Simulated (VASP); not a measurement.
# Bi2Pd (I4/mmm) in VASP: electric field gradients with PBEsol

Aim: the electric field gradients of Bi2Pd with PBEsol.

Program: VASP 6.6.1. These are calculated values, not measurements. Logs are shortened: lines on timing, memory, paths and dates and some standing lists are left out, and cuts for length are marked.

**1. The cell of the first run**

It takes space group I4/mmm (No. 139, tetragonal). The conventional cell has a = 3.387 Å, b = 3.387 Å, c = 13.247 Å, α = 90.00°, β = 90.00°, γ = 90.00°. Within 4.0 Å of Bi (site symmetry 4mm) lie 4 Pd at 2.97 Å and 9 Bi at 3.39 to 3.93 Å. Pd (site symmetry 4/mmm) has 8 Bi at 2.97 Å and 4 Pd at 3.39 Å within 3.9 Å.

**2. Electric field gradients, PBEsol**

Contents of INCAR:

```
SYSTEM = Bi2Pd
PREC     = Accurate       ! precision mode
ENCUT    = 520            ! plane-wave cutoff, eV
EDIFF    = 1E-8           ! SCF threshold, eV
ISMEAR   = -1             ! smearing method
SIGMA    = 0.05           ! smearing width, eV
LREAL    = .FALSE.        ! projectors in reciprocal space
LASPH    = .TRUE.         ! aspherical terms in the spheres
NELM     = 100            ! most SCF steps
ALGO     = Normal         ! electronic algorithm
ISIF     = 2              ! what is computed and relaxed
LWAVE    = .FALSE.        ! write WAVECAR
LCHARG   = .FALSE.        ! write CHGCAR
GGA      = PS             ! functional
LEFG     = .TRUE.       
NBANDS   = 27             ! bands
```

Contents of KPOINTS:

```
Automatic mesh
0
G
  14 14 14
  0 0 0
```

Contents of POSCAR:

```
Bi2Pd
1.0
   -1.6933394177      1.6933394177      6.6234712842
    1.6933394177     -1.6933394177      6.6234712842
    1.6933394177      1.6933394177     -6.6234712842
Bi Pd
2 1
Direct
    0.6323176200      0.6323176200      0.0000000000
    0.3676823800      0.3676823800      0.0000000000
    0.0000000000      0.0000000000      0.0000000000
```

Potentials or basis: VASP PAW PBE potentials, release 64 (Bi_d, Pd).

The run is started by

```bash
cat potpaw_PBE.64/Bi_d/POTCAR potpaw_PBE.64/Pd/POTCAR > POTCAR
mpirun -np 1 vasp_std > vasp.out
```

OUTCAR:

```text
SYSTEM = Bi2Pd
   PREC = Accurate
   ENCUT = 520
   EDIFF = 1E-8
   ISMEAR = -1
   LREAL = .FALSE.
   LASPH = .TRUE.
   NELM = 100
   ISIF = 2
   GGA = PS

 ion  position               nearest neighbor table
   1  0.632  0.632  0.000-   3 2.97   3 2.97   3 2.97   3 2.97   2 3.51
   2  0.368  0.368  0.000-   3 2.97   3 2.97   3 2.97   3 2.97   1 3.51
   3  0.000  0.000  0.000-   1 2.97   1 2.97   1 2.97   2 2.97   1 2.97   2 2.97   2 2.97   2 2.97

  LATTYP: Found a body centered tetragonal cell.
 ALAT       =     3.3866788354
 C/A-ratio  =     3.9114847354

  Lattice vectors:

 A1 = (  -1.6933394177,   1.6933394177,   6.6234712842)
 A2 = (   1.6933394177,  -1.6933394177,   6.6234712842)
 A3 = (   1.6933394177,   1.6933394177,  -6.6234712842)

Analysis of symmetry for initial positions (statically):
=====================================================================
 Subroutine PRICEL returns:
 Original cell was already a primitive cell.

 Routine SETGRP: Setting up the symmetry group for a
 body centered tetragonal supercell.

 Subroutine GETGRP returns: Found 16 space group operations
 (whereof 16 operations were pure point group operations)
 out of a pool of 16 trial point group operations.

The static configuration has the point symmetry D_4h.

Analysis of symmetry for dynamics (positions and initial velocities):
=====================================================================
 Subroutine PRICEL returns:
 Original cell was already a primitive cell.

 Routine SETGRP: Setting up the symmetry group for a
 body centered tetragonal supercell.

 Subroutine GETGRP returns: Found 16 space group operations
 (whereof 16 operations were pure point group operations)
 out of a pool of 16 trial point group operations.

The dynamic configuration has the point symmetry D_4h.

 Subroutine INISYM returns: Found 16 space group operations
 (whereof 16 operations are pure point group operations),
 and found     1 'primitive' translations

----------------------------------------------------------------------------------------

                                     Primitive cell

  volume of cell :      75.9685

[... 122 lines left out ...]
  energy-cutoff  :      520.00
  volume of cell :       75.97
 maximum number of plane-waves:      2068
 NGX is ok and might be reduce to    54
   NGX = 27   NGY = 27   NGZ = 27

 number of electron      40.0000007 magnetization

 Free energy of the ion-electron system (eV)
  ---------------------------------------------------
  ext. energy  EPLUGINS =         0.00000000
  ---------------------------------------------------
  free energy    TOTEN  =       -15.24591476 eV

  energy without entropy =      -15.23476490  energy(sigma->0) =      -15.24033983

 E-fermi :   8.5377     XC(G=0): -11.0257

 val. band max:        8.5320772820   @ k =  -0.2143   0.2143   0.0000
 cond. band min:       8.5410289595   @ k =  -0.3571   0.2857   0.0000
 fundamental gap:      0.0089516775
 Fermi energy:         8.5376746601

 k-point     1 :       0.0000    0.0000    0.0000
  band No.  band energies     occupation
      1     -14.6353      2.00000
      2     -14.6324      2.00000
      3     -14.5735      2.00000
      4     -14.5020      2.00000
      5     -14.4494      2.00000
      6     -14.4494      2.00000
[... 709 lines left out ...]
     26      16.5001      0.00000
     27      17.4875      0.00000

 [... further k-points ...]
[... 5 lines left out ...]
  --------------------------------------------------------------------------------------
  -------------------------------------------------------------------------------------
  Total       -1.1073511     -1.1073511     -1.1820787      0.0000000      0.0000000      0.0000000
  in kB      -23.3540516    -23.3540516    -24.9300585      0.0000000      0.0000000      0.0000000
  external PRESSURE =     -23.8793872 kB  Pullay stress =       0.0000000 kB

 VOLUME and BASIS-vectors are now :
 -----------------------------------------------------------------------------
  energy-cutoff  :      520.00
  volume of cell :       75.97
      direct lattice vectors                 reciprocal lattice vectors
    -1.693339418  1.693339418  6.623471284     0.000000000  0.295274530  0.075489117
     1.693339418 -1.693339418  6.623471284     0.295274530  0.000000000  0.075489117
     1.693339418  1.693339418 -6.623471284     0.295274530  0.295274530  0.000000000

 POSITION                                       TOTAL-FORCE (eV/Angst)
 -----------------------------------------------------------------------------------
      0.00000      0.00000      8.37628         0.000000      0.000000      0.028779
      0.00000      0.00000      4.87067         0.000000      0.000000     -0.028779
      0.00000      0.00000      0.00000        -0.000000     -0.000000      0.000000
 -----------------------------------------------------------------------------------
    total drift:                                0.000000      0.000000      0.000000

  FREE ENERGIE OF THE ION-ELECTRON SYSTEM (eV)
  ---------------------------------------------------
  free  energy   TOTEN  =       -15.2459147569 eV

  energy  without entropy=      -15.2347649002  energy(sigma->0) =      -15.24033983

 Electric field gradients (V/A^2)
---------------------------------------------------------------------
 ion       V_xx      V_yy      V_zz      V_xy      V_xz      V_yz
---------------------------------------------------------------------
   1     -13.201   -13.201    26.401    -0.001    -0.001    -0.001
   2     -13.201   -13.201    26.401    -0.001    -0.001    -0.001
   3       8.684     8.684   -17.367     0.000    -0.000    -0.000
---------------------------------------------------------------------

 Electric field gradients after diagonalization (V/A^2)
 (convention: |V_zz| > |V_xx| > |V_yy|)
----------------------------------------------------------------------
 ion       V_xx      V_yy      V_zz     asymmetry (V_yy - V_xx)/ V_zz
----------------------------------------------------------------------
   1     -13.202   -13.199    26.401       0.000
   2     -13.202   -13.199    26.401       0.000
   3       8.684     8.683   -17.367       0.000
----------------------------------------------------------------------

           NMR quadrupolar parameters

 Cq : quadrupolar parameter    Cq=e*Q*V_zz/h
 eta: asymmetry parameters     (V_yy - V_xx)/ V_zz
 Q  : nuclear electric quadrupole moment in mb (millibarn)
----------------------------------------------------------------------
 ion       Cq(MHz)       eta       Q (mb)
----------------------------------------------------------------------
   1       0.064       0.000       1.000
   2       0.064       0.000       1.000
   3      -0.042       0.000       1.000
----------------------------------------------------------------------
```

OSZICAR:

```text
N       E                     dE             d eps       ncg     rms          rms(c)
DAV:   1     0.415587864655E+03    0.41559E+03   -0.20629E+04 13185   0.180E+03
DAV:   2     0.223337679253E+02   -0.39325E+03   -0.38393E+03 13260   0.476E+02
DAV:   3    -0.141658661671E+02   -0.36500E+02   -0.35963E+02 15654   0.156E+02
DAV:   4    -0.154226220088E+02   -0.12568E+01   -0.12535E+01 15574   0.299E+01
DAV:   5    -0.154806293571E+02   -0.58007E-01   -0.58002E-01 18101   0.597E+00    0.441E+00
DAV:   6    -0.152919572946E+02    0.18867E+00   -0.30078E-01 14919   0.433E+00    0.223E+00
DAV:   7    -0.152536000430E+02    0.38357E-01   -0.14390E-01 15355   0.284E+00    0.852E-01
DAV:   8    -0.152468648675E+02    0.67352E-02   -0.52303E-02 13954   0.146E+00    0.379E-01
DAV:   9    -0.152459792627E+02    0.88560E-03   -0.55100E-03 17181   0.625E-01    0.722E-02
DAV:  10    -0.152459160306E+02    0.63232E-04   -0.50983E-04 14307   0.171E-01    0.301E-02
DAV:  11    -0.152459158770E+02    0.15360E-06   -0.71023E-05 17524   0.599E-02    0.521E-03
DAV:  12    -0.152459153332E+02    0.54388E-06   -0.46937E-06 16511   0.177E-02    0.268E-03
DAV:  13    -0.152459148905E+02    0.44265E-06   -0.27226E-07 16064   0.356E-03    0.579E-04
DAV:  14    -0.152459147791E+02    0.11140E-06   -0.10335E-08  8383   0.868E-04    0.223E-04
DAV:  15    -0.152459147581E+02    0.21018E-07   -0.32457E-09  7701   0.674E-04    0.214E-05
DAV:  16    -0.152459147569E+02    0.11523E-08   -0.77071E-10  7461   0.247E-04
   1 F= -.15245915E+02 E0= -.15240340E+02  d E =-.111499E-01
```

Wall time 15 min (1 thread of Intel Xeon 6975P-C (Granite Rapids), shared host); peak memory 0.7 GiB.

What came out:

* Free energy: -15.2459 eV
* Pressure: -2.4 GPa
* Largest force: 0.029 eV/Å
* Band gap on the k mesh: zero (bands 20 and 21 overlap by 2.96 eV)
* Largest electric field gradient by atom: Bi +26.4; Pd -17.4 V/Å²

Forces in eV/Å, atoms in the order of the input:
```
Bi   0.000  0.000  0.029
Bi   0.000  0.000 -0.029
Pd   0.000  0.000  0.000
```

Stress tensor (GPa, compression positive):
```
-2.34  0.00  0.00
 0.00 -2.34  0.00
 0.00  0.00 -2.49
```

Electric field gradients, principal values (V/Å²):
| atom | least | middle | greatest (by size) |
| --- | --- | --- | --- |
| 1 Bi | -13.199 | -13.202 | 26.401 |
| 2 Bi | -13.199 | -13.202 | 26.401 |
| 3 Pd | 8.683 | 8.684 | -17.367 |

Caveat: without QUAD_EFG the Cq values of the log hold for a quadrupole moment of 1 mb, not for the nuclei; the PAW data sets were made with another functional, which shifts forces and pressure a little; spin-orbit coupling is left out, which moves the levels of the heavy elements.
